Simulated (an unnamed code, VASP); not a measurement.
# Cross-check of GaS between VASP and the unnamed code, part 2 of 2

Wanted: the spread between two codes on one cell, functional and k mesh. Of the first pair: The structure shown is the start of the unnamed-code relaxation below; VASP solves that cell, so the two are compared at the walk's first step.

VASP 6.6.1 and the unnamed code.

So far: The starting structure; the unnamed code: relaxation, PBE; VASP: single point, PBE, start cell, pair 1.

### Step 3. VASP: single point, PBE, start cell, pair 1 (continued)

Level of this step: PBE; plane waves and PAW (Ga_d, S) (VASP).

Numbers of over 12 decimals in the logs are rounded to 6 here.

From OUTCAR (step 3):

```text
ion  position               nearest neighbor table
   1  0.000  0.000  0.280-   4 2.37   3 2.39   3 2.39
   2  0.500  0.500  0.368-   3 2.37   4 2.39   4 2.39
   3  0.630  0.500  0.289-   2 2.37   1 2.39   1 2.39
   4  0.130  0.000  0.360-   1 2.37   2 2.39   2 2.39

  LATTYP: Found a simple orthorhombic cell.
 ALAT       =     3.6528740000
 B/A-ratio  =     1.1274111836
 C/A-ratio  =     7.9091416786

 Subroutine GETGRP returns: Found  4 space group operations
 (whereof  2 operations were pure point group operations)

The static configuration has the point symmetry C_1h.
 The point group associated with its full space group is C_2v.

 Found     16 irreducible k-points:

   k-points           NKPTS =     16   k-points in BZ     NKDIM =     16   number of bands    NBANDS=     25

   dimension x,y,z NGX =    28 NGY =   24 NGZ =  192
   dimension x,y,z NGXF=    56 NGYF=   48 NGZF=  384

   ENCUT  =  400.0 eV  29.40 Ry    5.42 a.u.   6.72  5.96 47.11*2*pi/ulx,y,z

   NELECT =      38.0000    total number of electrons

 k-points in reciprocal lattice and weights: Automatic mesh
   0.00000000  0.00000000  0.00000000       0.020
   0.14285714  0.00000000  0.00000000       0.041
   0.28571429  0.00000000  0.00000000       0.041
   0.42857143  0.00000000  0.00000000       0.041
   0.00000000  0.14285714  0.00000000       0.041
   0.14285714  0.14285714  0.00000000       0.082
   0.28571429  0.14285714  0.00000000       0.082
   0.42857143  0.14285714  0.00000000       0.082
   0.00000000  0.28571429  0.00000000       0.041
[...]
0.28571429  0.42857143  0.00000000       0.082
   0.42857143  0.42857143  0.00000000       0.082

 dipolmoment           0.000000      0.000000      0.000007 electrons x Angstroem

 average (electrostatic) potential at core
       1 -73.0558       2 -73.0558       3 -94.6329       4 -94.6329

 E-fermi :  -2.6341

 k-point     1 :       0.0000    0.0000    0.0000
  band No.  band energies     occupation
    ...
     15      -6.3317      2.00000
     16      -6.0623      2.00000
     17      -5.6019      2.00000
     18      -4.5864      2.00000
     19      -4.1367      2.00000
     20      -2.1237      0.00007
     21      -0.5675      0.00000
     22       0.4764      0.00000
     23       1.2342      0.00000
     24       1.7872      0.00000
    ...

 k-point     2 :       0.1429    0.0000    0.0000
  band No.  band energies     occupation
    ...
     15      -6.0715      2.00000
     16      -5.9487      2.00000
     17      -5.8582      2.00000
     18      -4.5807      2.00000
     19      -3.2938      2.00000
     20      -2.3291      0.00448
     21      -0.3480      0.00000
     22       0.7209      0.00000
     23       1.3331      0.00000
     24       1.6190      0.00000
    ...

 k-point     3 :       0.2857    0.0000    0.0000
  band No.  band energies     occupation
    ...
     15      -6.0635      2.00000
     16      -5.6353      2.00000
     17      -5.1905      2.00000
     18      -4.6221      2.00000
     19      -2.6710      1.35294
     20      -2.1820      0.00024
     21       0.2126      0.00000
     22       0.5024      0.00000
     23       1.1608      0.00000
     24       1.9979      0.00000
    ...

  Total       -0.1912432      1.2881159      2.7862809      0.0000000      0.0000000      0.0000000
  in kB       -0.7049864      4.7484267     10.2711649      0.0000000      0.0000000      0.0000000
  external PRESSURE =       4.7715351 kB  Pullay stress =       0.0000000 kB

  energy-cutoff  :      400.00
  volume of cell :      434.63
      direct lattice vectors                 reciprocal lattice vectors
     4.118291000  0.000000000  0.000000000     0.242819169  0.000000000  0.000000000
     0.000000000  3.652874000  0.000000000     0.000000000  0.273757047  0.000000000
     0.000000000  0.000000000 28.891098000     0.000000000  0.000000000  0.034612738

 POSITION                                       TOTAL-FORCE (eV/Angst)
 -----------------------------------------------------------------------------------
      0.00000      0.00000      8.10004         0.310598      0.000000     -0.219701
      2.05915      1.82644     10.64559         0.310598      0.000000      0.219701
      2.59452      1.82644      8.33684        -0.310598      0.000000     -1.134424
      0.53538      0.00000     10.40880        -0.310598      0.000000      1.134424
 -----------------------------------------------------------------------------------
    total drift:                                0.001127      0.000000      0.000253

  FREE ENERGIE OF THE ION-ELECTRON SYSTEM (eV)
  ---------------------------------------------------
  free  energy   TOTEN  =       -14.5133427125 eV

  energy  without entropy=      -14.4944327260  energy(sigma->0) =      -14.50388772

 vacuum level on the upper side and lower side of the slab         1.723         1.723

 total charge
# of ion       s       p       d       tot
------------------------------------------
    1        0.983   0.551   9.998  11.531
    2        0.983   0.551   9.998  11.531
    3        1.357   2.342   0.000   3.698
    4        1.357   2.342   0.000   3.698
--------------------------------------------------
tot          4.679   5.786  19.995  30.460

[... 3 further parts left out ...]
```

### Step 4. Side by side

Known differences besides the potentials themselves: the unnamed code cuts the interaction across the vacuum, VASP repeats the sheet with a dipole correction (LDIPOL); the cutoff is 420 eV in the unnamed code and 400 eV in VASP. Total energies have different zeros and are not compared.

Forces (eV/Å; atoms numbered as in POSCAR):

| atom | unnamed code x, y, z | VASP x, y, z |
| --- | --- | --- |
| Ga1 | 0.306, 0.000, -0.212 | 0.311, 0.000, -0.220 |
| Ga2 | 0.306, 0.000, 0.212 | 0.311, 0.000, 0.220 |
| S3 | -0.306, 0.000, -1.130 | -0.311, 0.000, -1.134 |
| S4 | -0.306, 0.000, 1.130 | -0.311, 0.000, 1.134 |

The forces differ by 4.3 meV/Å r.m.s., which is 0.8 % of the r.m.s. force of 0.505 eV/Å (both taken over all components). Where the cell holds vacuum, a pressure given here is an average over it and none of the material.

### Step 5. The unnamed code: relaxation, PBE

This run makes the geometry at which the two programs are then compared.

The structure compared here is the end of the unnamed-code relaxation.

This is the run of step 2 again, met here at its other cell.

### Step 6. VASP: single point, PBE, relaxed cell, pair 2

The same cell, functional, mesh and smearing now go to VASP, with its own data sets.

The input, INCAR:

```
SYSTEM = GaS
PREC = Accurate
ENCUT = 400
EDIFF = 1E-06
NELM = 120
ISMEAR = -1
SIGMA = 0.05
LREAL = .FALSE.
ALGO = Normal
GGA = PE
NBANDS = 25
LORBIT = 11
LWAVE = .FALSE.
LCHARG = .FALSE.
ISIF = 2
LDIPOL = .TRUE.
IDIPOL = 3
DIPOL = 0.5 0.5 0.324
LVHAR = .TRUE.
LASPH = .TRUE.
GGA_COMPAT = .FALSE.
NELMDL = -8
```

The input, POSCAR:

```
GaS
1.0
    3.6511118079      0.0000000000      0.0000000000
    0.0000000000      3.6505689379      0.0000000000
    0.0000000000      0.0000000000     28.8910980380
Ga S
2 2
Direct
    0.0649956021      0.0000000000      0.2854122663
    0.5649956021      0.5000000000      0.3634255167
    0.5650043979      0.5000000000      0.2754241659
    0.0650043979      0.0000000000      0.3734136171
```

The input, KPOINTS:

```
Automatic mesh
0
Gamma
7 7 1
0 0 0
```

The projector-augmented-wave data sets are Ga_d and S (PBE family, release 64).

Command:

```sh
mpirun -np 1 vasp_std
```

Log:

```text
[... set-up lines as in an earlier step ...]
 entering main loop
       N       E                     dE             d eps       ncg     rms          rms(c)
DAV:   1     0.233262230097E+03    0.23326E+03   -0.14571E+04   936   0.108E+03
DAV:   2     0.154740424141E+02   -0.21779E+03   -0.21233E+03  1029   0.251E+02
DAV:   3    -0.145752082297E+02   -0.30049E+02   -0.29736E+02  1098   0.970E+01
DAV:   4    -0.158576168628E+02   -0.12824E+01   -0.12780E+01  1239   0.217E+01
[...]
DAV:  24    -0.153831431888E+02   -0.42244E-05   -0.12987E-07   709   0.190E-03    0.523E-04
DAV:  25    -0.153831447139E+02   -0.15251E-05   -0.54480E-08   684   0.103E-03    0.322E-04
DAV:  26    -0.153831451580E+02   -0.44418E-06   -0.91462E-09   642   0.618E-04
   1 F= -.15383145E+02 E0= -.15377618E+02  d E =-.110545E-01
```

From OUTCAR (step 6):

```text
  Total       -0.0719878     -0.0654565     -0.1079728      0.0000000      0.0000000      0.0000000
  in kB       -0.2995156     -0.2723415     -0.4492369      0.0000000      0.0000000      0.0000000
  external PRESSURE =      -0.3403647 kB  Pullay stress =       0.0000000 kB

 POSITION                                       TOTAL-FORCE (eV/Angst)
 -----------------------------------------------------------------------------------
      0.23731      0.00000      8.24587         0.000149      0.000000     -0.000134
      2.06286      1.82528     10.49976         0.000149      0.000000      0.000134
      2.06289      1.82528      7.95731        -0.000149      0.000000     -0.005529
      0.23734      0.00000     10.78833        -0.000149      0.000000      0.005529
 -----------------------------------------------------------------------------------
    total drift:                               -0.000549     -0.000000      0.000227

  FREE ENERGIE OF THE ION-ELECTRON SYSTEM (eV)
  ---------------------------------------------------
  free  energy   TOTEN  =       -15.3831451580 eV

  energy  without entropy=      -15.3720906912  energy(sigma->0) =      -15.37761792

[... 1 part as in an earlier step ...]

[... 2 further parts left out ...]
[key lines of the parts left out:]
E-fermi :  -2.0155
```

### Step 7. Comparison

The largest component of a force difference here is 6 meV/Å. Where the cell holds vacuum, a pressure given here is an average over it and none of the material.

### Step 8. What came out

| Item | Value |
| --- | --- |
| r.m.s. force difference (single point, PBE, start cell, pair 1) | 0.85 % of the r.m.s. force |
| r.m.s. force difference (single point, PBE, relaxed cell, pair 2) | 2.7 meV/Å |

In words: The r.m.s. force difference is 0.85 % of the r.m.s. force (single point, PBE, start cell, pair 1), within the 3 % picked in this series as the mark of a large difference. Such differences can come from data sets, numerical settings and the points named under the comparisons, not from the functional's error against experiment.

[Lines on the potential files, build, host, timing and source positions are cut from VASP's logs without a mark.]

[Logs are printed without paths, hosts, clocks, repeated set-up lines and the standing remarks that a program may print on its own settings, such as how far it seeks lower states.]

[Hosts, paths, dates, database ids (printed as entryN), source tags and the programs' standing remarks are cut or masked in the printed files.]

[VASP runs that did not converge can be left out without a line of their own.]
